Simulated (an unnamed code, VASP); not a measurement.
# Al2O3 (amorphous Al2O3) in two plane-wave programs

One calculation is typed for both programs; each brings its own data sets. How far apart do they land? The cell is taken from a series of runs on this material, whose earlier steps may have relaxed, scaled, displaced or heated it; both programs get it as it stands.

Calculated with the unnamed code; plane waves, with VASP 6.6.1 beside it; RPBE.

## 1. Set-up

The cell holds 155 atoms: 62 Al and 93 O. Its edges and angles: a = 11.819 Å, b = 11.819 Å, c = 11.819 Å, α = 90.0°, β = 90.0°, γ = 90.0°. As first built, before any earlier steps moved the atoms or strained the cell (in the runner's words): 155 atoms (62 Al, 93 O) placed at random at 3.18 g/cm^3, melted at 5000 K for 10 ps at fixed volume with the Morse and Coulomb pair potential with partial charges (Pedone, Malavasi, Menziani, Cormack and Segre, J. Phys. Chem. B 110, 11780 (2006)). Quenched from 5000 K to 300 K at 20 K/ps and fixed volume, held 5 ps, then minimised at fixed cell.

## 2. VASP: single point, RPBE

With cell and atoms fixed, the geometry can't cause a difference; cores, projectors, grids and the points listed under the comparison can.

Lines of VASP's logs that name or quote its potential files are left out.

The input, INCAR:

```
SYSTEM = Al2O3
PREC = Accurate
ENCUT = 520
EDIFF = 1E-06
NELM = 120
ISMEAR = 0
SIGMA = 0.01
LREAL = Auto
ALGO = Normal
GGA = RP
NBANDS = 480
LORBIT = 11
LWAVE = .FALSE.
LCHARG = .FALSE.
ISIF = 2
LASPH = .TRUE.
GGA_COMPAT = .FALSE.
EFERMI = MIDGAP
```

The input, POSCAR:

```
Al2O3
1.0
   11.8191000000      0.0000000000      0.0000000000
    0.0000000000     11.8191000000      0.0000000000
    0.0000000000      0.0000000000     11.8191000000
Al O
62 93
Direct
    0.6791800000      0.3171000000      0.4674300000
    0.2107200000      0.2567100000      0.5157500000
    0.1514000000      0.3863300000      0.1875700000
    0.0398300000      0.6972600000      0.4435500000
    0.4424800000      0.6226700000      0.1871700000
    0.3537900000      0.8902600000      0.1401100000
    0.1847600000      0.1843400000      0.7604400000
    0.9368200000      0.5434000000      0.2511200000
    0.6145900000      0.4137200000      0.2653800000
    0.8241600000      0.7660600000      0.8400000000
    0.8285600000      0.8107800000      0.0993700000
    0.9052800000      0.3252600000      0.5765200000
    0.9840400000      0.2157300000      0.0678000000
    0.3606100000      0.3780400000      0.3684800000
    0.4379300000      0.5840100000      0.6977100000
    0.7898200000      0.3578900000      0.0452700000
    0.0193600000      0.3178300000      0.3661400000
    0.9255900000      0.0827400000      0.6925400000
    0.9160800000      0.5795200000      0.9645400000
    0.4604000000      0.1604500000      0.4854000000
    0.6904900000      0.6709500000      0.6327500000
    0.5389200000      0.5812900000      0.4472000000
    0.7865500000      0.2025100000      0.2595400000
    0.5327500000      0.4330100000      0.0133800000
    0.0644800000      0.8200200000      0.6942700000
    0.8708200000      0.1122500000      0.4558000000
    0.1200500000      0.4843700000      0.5555300000
    0.5746200000      0.8263000000      0.0655600000
    0.3290000000      0.7886500000      0.5881100000
    0.7076900000      0.0672300000      0.6158400000
[... 119 atom lines left out ...]
    0.0184900000      0.0784000000      0.0200800000
    0.3591200000      0.8941900000      0.2881700000
    0.8167400000      0.5898600000      0.6032100000
    0.5595200000      0.1699500000      0.1295900000
    0.7752600000      0.7133900000      0.2076300000
    0.9451300000      0.8838400000      0.1671000000
```

The input, KPOINTS:

```
Automatic mesh
0
Gamma
1 1 1
0 0 0
```

The projector-augmented-wave data sets are Al and O (PBE family, release 64).

Launch:

```console
$ export OMP_NUM_THREADS=3
$ mpirun -np 1 vasp_gam
```

Numbers of over 12 decimals in the logs are rounded to 6 here.

The log of the run:

```text
[banner, memory and clock lines left out]
running    1 mpi-ranks, on    1 nodes
[...]
Offloading initialized ...    1 GPUs detected
[...]
|                                                                             |
|               ----> ADVICE to this user running VASP <----                  |
|                                                                             |
|     You enforced a specific xc type in the INCAR file but a different       |
|     [... a line on the potential file left out ...]
|     I HOPE YOU KNOW WHAT YOU ARE DOING!                                     |
|                                                                             |

 LDA part: xc-table for (Slater+PW92), standard interpolation
 POSCAR, INCAR and KPOINTS ok, starting setup
[...]
entering main loop
       N       E                     dE             d eps       ncg     rms          rms(c)
DAV:   1     0.640064284966E+04    0.64006E+04   -0.43894E+05   976   0.153E+03
DAV:   2    -0.691619827513E+03   -0.70923E+04   -0.68534E+04  1176   0.365E+02
DAV:   3    -0.123528808713E+04   -0.54367E+03   -0.53995E+03  1136   0.106E+02
DAV:   4    -0.124494658449E+04   -0.96585E+01   -0.96206E+01  1144   0.156E+01
[...]
DAV:  16    -0.108207295091E+04    0.85716E-06   -0.15649E-04  1080   0.369E-02    0.138E-02
DAV:  17    -0.108207295379E+04   -0.28805E-05   -0.90714E-05  1152   0.192E-02    0.114E-02
DAV:  18    -0.108207295349E+04    0.29927E-06   -0.81085E-06  1104   0.518E-03
   1 F= -.10820730E+04 E0= -.10820730E+04  d E =0.000000E+00
```

Parts of OUTCAR (step 2):

```text
  FREE ENERGIE OF THE ION-ELECTRON SYSTEM (eV)
  ---------------------------------------------------
  free  energy   TOTEN  =     -1082.0729534878 eV

  energy  without entropy=    -1082.0729534878  energy(sigma->0) =    -1082.07295349
```

The run ends at a pressure of 10.47 GPa, with forces up to 1.9 eV/Å.

## 3. The unnamed code: single point, RPBE

The unnamed code runs on its default PAW (the set named soft_2) files.

The same cell, functional and mesh now go to the unnamed code, which takes its cutoff from its data sets.

The input, input.yaml:

```yaml
crystal:
  lattice:
    - [11.8191, 0.0, 0.0]
    - [0.0, 11.8191, 0.0]
    - [0.0, 0.0, 11.8191]
  atoms:
    - { symbol: Al, position: [0.67918, 0.3171, 0.46743] }
    - { symbol: Al, position: [0.21072, 0.25671, 0.51575] }
    - { symbol: Al, position: [0.1514, 0.38633, 0.18757] }
    - { symbol: Al, position: [0.03983, 0.69726, 0.44355] }
    - { symbol: Al, position: [0.44248, 0.62267, 0.18717] }
    - { symbol: Al, position: [0.35379, 0.89026, 0.14011] }
    - { symbol: Al, position: [0.18476, 0.18434, 0.76044] }
    - { symbol: Al, position: [0.93682, 0.5434, 0.25112] }
    - { symbol: Al, position: [0.61459, 0.41372, 0.26538] }
    - { symbol: Al, position: [0.82416, 0.76606, 0.84] }
    - { symbol: Al, position: [0.82856, 0.81078, 0.09937] }
    - { symbol: Al, position: [0.90528, 0.32526, 0.57652] }
    - { symbol: Al, position: [0.98404, 0.21573, 0.0678] }
    - { symbol: Al, position: [0.36061, 0.37804, 0.36848] }
    - { symbol: Al, position: [0.43793, 0.58401, 0.69771] }
    - { symbol: Al, position: [0.78982, 0.35789, 0.04527] }
    - { symbol: Al, position: [0.01936, 0.31783, 0.36614] }
    - { symbol: Al, position: [0.92559, 0.08274, 0.69254] }
    - { symbol: Al, position: [0.91608, 0.57952, 0.96454] }
    - { symbol: Al, position: [0.4604, 0.16045, 0.4854] }
    - { symbol: Al, position: [0.69049, 0.67095, 0.63275] }
    - { symbol: Al, position: [0.53892, 0.58129, 0.4472] }
    - { symbol: Al, position: [0.78655, 0.20251, 0.25954] }
    - { symbol: Al, position: [0.53275, 0.43301, 0.01338] }
    - { symbol: Al, position: [0.06448, 0.82002, 0.69427] }
    - { symbol: Al, position: [0.87082, 0.11225, 0.4558] }
    - { symbol: Al, position: [0.12005, 0.48437, 0.55553] }
    - { symbol: Al, position: [0.57462, 0.8263, 0.06556] }
    - { symbol: Al, position: [0.329, 0.78865, 0.58811] }
    - { symbol: Al, position: [0.70769, 0.06723, 0.61584] }
[... 119 atom lines left out ...]
    - { symbol: O, position: [0.01849, 0.0784, 0.02008] }
    - { symbol: O, position: [0.35912, 0.89419, 0.28817] }
    - { symbol: O, position: [0.81674, 0.58986, 0.60321] }
    - { symbol: O, position: [0.55952, 0.16995, 0.12959] }
    - { symbol: O, position: [0.77526, 0.71339, 0.20763] }
    - { symbol: O, position: [0.94513, 0.88384, 0.1671] }
kpoints:
  mp_grid: { grid: [1, 1, 1] }
hamiltonian:
  xc: rpbe
scf:
  occupations: { method: fixed }
output:
  forces: true
```

Launch:

```console
$ dft run input.yaml --threads 4 --pin off --max-ram 8192MiB --backend cpu --events-out ev --progress --plain --runs-dir out
```

The log of the run:

```text
Engine: dft, x86_64-unknown-linux-gnu
Pseudopotentials: kind: paw
Pseudopotential: Al, paw, valence charge 3, recommended cutoff 420 eV (normal), Al.paw
Pseudopotential: O, paw, valence charge 6, recommended cutoff 420 eV (normal), O.paw
Functional definition: RPBE
  parameter kappa = 0.804
  parameter beta = 0.066725
  exchange = rpbe_x(kappa = kappa, mu = beta*pi^2/3)
  correlation = pbe_c(beta = beta)
Crystal: 155 atoms, lattice volume = 1651.023 Å³
Basis set: ecut = 420 eV, 32423 PW (Γ), exchange–correlation on 160×160×160 points (8 copies of the dense FFT grid, shifted against one another)
Bands: 527, of which v1, the nominal top of the filled ones, is band 372 counted from 1 (371 counted from 0)
Symmetry: 1 space group operations
Space group: P1 (ITA 1), of the structure as read, at distance tolerance 1.2e-4 Å
k-points: 1
Non-local potential: Al, projectors of the file, l = 0: 2, l = 1: 2, l = 2: 1
Non-local potential: O, projectors of the file, l = 0: 2, l = 1: 2, l = 2: 1
PAW form: soft (Blöchl's): semilocal exchange-correlation on the pseudo side does not see the compensation charge
PAW frozen core: Al, regenerated for the run's functional, and the local potential with it (the file was generated under x = pbe(κ = 0.804, μ = 0.219515), c = pbe(β = 0.066725))
PAW frozen core: O, regenerated for the run's functional, and the local potential with it (the file was generated under x = pbe(κ = 0.804, μ = 0.219515), c = pbe(β = 0.066725))
PAW one-centre angular grid: Al, 110 points (default); XC on 64 Gauss nodes
PAW one-centre angular grid: O, 110 points (default); XC on 64 Gauss nodes
Initial density: superposition of atomic densities (neutral atoms: chi_scale 0, normalization atom), corrected by the library's trained network
Initial wavefunctions: pseudopotential atomic-orbital guess
Functional: x = rpbe, c = pbe(β = 0.066725)
SCF iter   1: F=—  HF=-86645.015802 eV  |F-HF|=—  |Δ(HF+E_count)|=         —  Δρ=4.84e-3  dr2=4.48e-1  ethr=1.77e-3  ⟨swp⟩=5.0  Hψ=1693  notcnv=0  defer=151
preconditioner: auto → Resta (q_TF=auto, 2.389 Å⁻¹)  ε∞=3.4  [insulator: Δε(μ)=3.806 eV  Ē_g=16.164 eV  n_scr=388 (ndim 8)  ℏωp=24.9 eV  f_vac=0.026  ε∞_Penn≈3.4]
SCF iter   2: F=—  HF=-86644.931896 eV  |F-HF|=—  |Δ(HF+E_count)|=   8.39e-2  Δρ=2.36e-3  dr2=5.63e-2  ethr=6.02e-5  ⟨swp⟩=2.0  Hψ=770  notcnv=0  defer=153
SCF iter   3: F=—  HF=-86644.936383 eV  |F-HF|=—  |Δ(HF+E_count)|=   4.49e-3  Δρ=9.81e-4  dr2=1.70e-2  ethr=7.56e-6  ⟨swp⟩=3.0  Hψ=673  notcnv=0  defer=114
automatic band count: iteration 3 solves 488 bands in place of 527: the levels show a gap, and the empty bands left out lie too high to hold charge; the band table lists the bands solved (type scf.n_extra_bands for more)
SCF iter   4: F=—  HF=-86644.939047 eV  |F-HF|=—  |Δ(HF+E_count)|=   2.66e-3  Δρ=2.52e-4  dr2=9.62e-4  ethr=2.29e-6  ⟨swp⟩=3.0  Hψ=936  notcnv=0  defer=114
SCF iter   5: F=—  HF=-86644.939555 eV  |F-HF|=—  |Δ(HF+E_count)|=   5.08e-4  Δρ=1.44e-4  dr2=2.96e-4  ethr=1.29e-7  ⟨swp⟩=2.0  Hψ=753  notcnv=0  defer=114
SCF iter   6: F=—  HF=-86644.939722 eV  |F-HF|=—  |Δ(HF+E_count)|=   1.67e-4  Δρ=2.79e-5  dr2=1.58e-5  ethr=3.98e-8  ⟨swp⟩=2.0  Hψ=671  notcnv=0  defer=113
SCF iter   7: F=—  HF=-86644.939355 eV  |F-HF|=—  |Δ(HF+E_count)|=   3.67e-4  Δρ=2.42e-5  dr2=6.95e-6  ethr=2.12e-9  ⟨swp⟩=2.0  Hψ=860  notcnv=0  defer=109
SCF iter   8: F=—  HF=-86644.939357 eV  |F-HF|=—  |Δ(HF+E_count)|=   1.56e-6  Δρ=8.08e-6  dr2=7.65e-7  ethr=9.34e-10  ⟨swp⟩=2.0  Hψ=696  notcnv=0  defer=109
SCF iter   9: F=—  HF=-86644.939358 eV  |F-HF|=—  |Δ(HF+E_count)|=   7.08e-7  Δρ=3.11e-6  dr2=1.19e-7  ethr=1.03e-10  ⟨swp⟩=2.0  Hψ=695  notcnv=0  defer=109
SCF iter  10: F=-86644.939358 eV  HF=-86644.939358 eV  |F-HF|=7.95e-9  |Δ(HF+E_count)|=   1.65e-8  Δρ=1.49e-6  dr2=2.61e-8  ethr=1.34e-11  ⟨swp⟩=4.0  Hψ=1523  notcnv=0
SCF 1 converged in 10 iterations: F = -86644.939358 eV  dr2 = 2.61e-8
  greatest PAW one-centre occupation: 0.867 electrons in one spin orbital (limit 2), on the O atom at site 131 (counted from 0), in its partial waves of l = 0
SCF converged after 10 iterations
Free energy (F): -86644.939358 eV
Harris-Foulkes:  -86644.939358 eV  (|F-HF|=7.95e-9)
Internal energy: -86644.939358 eV  (E = F + TS)
E sigma→0 (E₀):  -86644.939358 eV
Fermi energy:    5.902015 eV
--- Per-component energies (eV) ---
  E_band       = -854.665440
  E_kinetic    = 18277.652300
  E_local      = -39029.557283  (includes V_loc(G=0)·N_el)
  E_nonlocal   = 4976.932798
  E_hartree    = 14617.836417
  E_xc         = -9506.706230
  E_vxc        = -10744.140961  (∫ρ·V_xc dr)
  E_paw        = -44055.201480  (= ΣΔE_a)
  E_vpaw       = -3571.453378  (= ΣTr[D̂ρ^β])
  E_aug_tail   = 0.233363  (compensation charges beyond the density's cutoff)
  E_ewald      = -31923.115221
  E_core_change = -3.014023  (= ΣΔE_core)
  E_smearing   = -0.000000  (= −TS)
  E_closure    = 0.000000  (closes the sum)
  Σ components = -86644.939358   (vs F -86644.939358, Δ=0.00e0)
--- Forces (eV/Å), atoms counted from 1 ---
  atom   1  Al     0.06763878    -0.35854979     0.26962094
  atom   2  Al    -0.22357778     0.07290065     0.28176889
  atom   3  Al     0.27323613     0.00678012     0.26092742
  atom   4  Al     0.04855187    -0.05949322    -0.10448873
  atom   5  Al    -0.44179605    -0.27446124     0.33306721
  atom   6  Al    -0.05033205    -0.29579362    -0.52771284
  atom   7  Al    -0.15590016     0.40507150     0.75856204
  atom   8  Al     0.03769000     0.50884036     0.09609568
  atom   9  Al     0.01277427     0.41524528     0.10636942
  atom  10  Al    -1.02098948    -0.43577566     0.18911912
  atom  11  Al    -0.52635502    -0.31699436    -0.16979280
  atom  12  Al     0.17854384    -0.77958234     0.31358072
  atom  13  Al     0.30177632    -0.18931660    -0.23280591
  atom  14  Al    -0.24795004    -0.05566750    -0.41732571
  atom  15  Al     0.77293944     0.72213154     0.01170552
  atom  16  Al     0.27153761     0.29398091    -0.38331117
  atom  17  Al     0.35083165    -0.10489890     0.10166034
  atom  18  Al     0.04691468     0.06537227    -0.07564184
  atom  19  Al    -0.43880677     0.62749823    -0.34628290
  atom  20  Al    -0.11697022    -0.37266269     0.32070830
  atom  21  Al     0.42984390    -0.07395988     0.76727562
  atom  22  Al    -0.24934049     0.49377722     0.31294756
  atom  23  Al     0.25112055    -0.51477043     0.49548789
  atom  24  Al     0.11499847     0.15149967    -0.65047824
[...]
atom 148  O      0.18256065     0.21239898     0.43254283
  atom 149  O      1.67470126     0.10215169    -0.99304436
  atom 150  O     -0.06168554    -1.22613573     0.37306981
  atom 151  O     -0.15045074     0.82991405     0.28734769
  atom 152  O     -0.32703168    -0.68621862    -1.17467052
  atom 153  O      1.40725428     1.00655072     0.44911835
  atom 154  O      0.49968785     0.09344064     0.05505210
  atom 155  O      0.13086313     0.29990851    -0.48697077
  max |Σ_I F_I| component: 3.08e-4 eV/Å
```

Elapsed: 12 s, on 4 threads of Intel Xeon 6975P-C (Granite Rapids), shared host; peak memory 2.3 GiB.

## 4. Comparison

Known differences besides the potentials themselves: fixed occupations in the unnamed code, narrow Gaussian smearing in VASP; the cutoff is 420 eV in the unnamed code and 520 eV in VASP (PREC = Accurate, projectors in real space); the unnamed code makes its cores anew for this functional, VASP keeps those of its PBE data sets. Total energies have different zeros and are not compared.

Both answers:

| quantity | unnamed code | VASP | difference |
| --- | --- | --- | --- |
| gap on the k mesh (eV) | 3.694 | 3.687 | +0.007 |

Forces on 10 of the 155 atoms, those with the largest forces and the largest differences (eV/Å; atoms numbered as in POSCAR):

| atom | unnamed code x, y, z | VASP x, y, z |
| --- | --- | --- |
| Al49 | -0.054, -0.808, 0.135 | -0.042, -0.784, 0.116 |
| O99 | 0.679, -0.076, 0.421 | 0.656, -0.092, 0.405 |
| O106 | -0.818, 0.706, 0.874 | -0.820, 0.688, 0.854 |
| O118 | -0.358, 0.625, -1.550 | -0.350, 0.627, -1.567 |
| O132 | 1.277, 1.224, 0.145 | 1.263, 1.214, 0.144 |
| O135 | 0.522, 0.244, -1.379 | 0.518, 0.247, -1.367 |
| O149 | 1.675, 0.102, -0.993 | 1.668, 0.093, -0.993 |
| O151 | -0.150, 0.830, 0.287 | -0.150, 0.796, 0.282 |
| O152 | -0.327, -0.686, -1.175 | -0.334, -0.682, -1.165 |
| O153 | 1.407, 1.007, 0.449 | 1.392, 1.007, 0.466 |

The forces differ by 9.8 meV/Å r.m.s., which is 2.1 % of the r.m.s. force of 0.469 eV/Å (both taken over all components). A gap on the mesh is an upper bound, since the band edges may lie between its points.

## 5. What came out

```yaml
r_m_s_force_difference_single_point_rpbe: 2.1 % of the r.m.s. force
```

The r.m.s. force difference is 2.1 % of the r.m.s. force (single point, RPBE), within the 3 % picked in this series as the mark of a large difference. How closely two codes agree says nothing of how well the functional describes the real material.

[Lines on the potential files, build, host, timing and source positions are cut from VASP's logs without a mark.]

[Logs are printed without paths, hosts, clocks, repeated set-up lines and the standing remarks that a program may print on its own settings, such as how far it seeks lower states.]

[Hosts, paths, dates, database ids (printed as entryN), source tags and the programs' standing remarks are cut or masked in the printed files.]

[VASP runs that did not converge can be left out without a line of their own.]
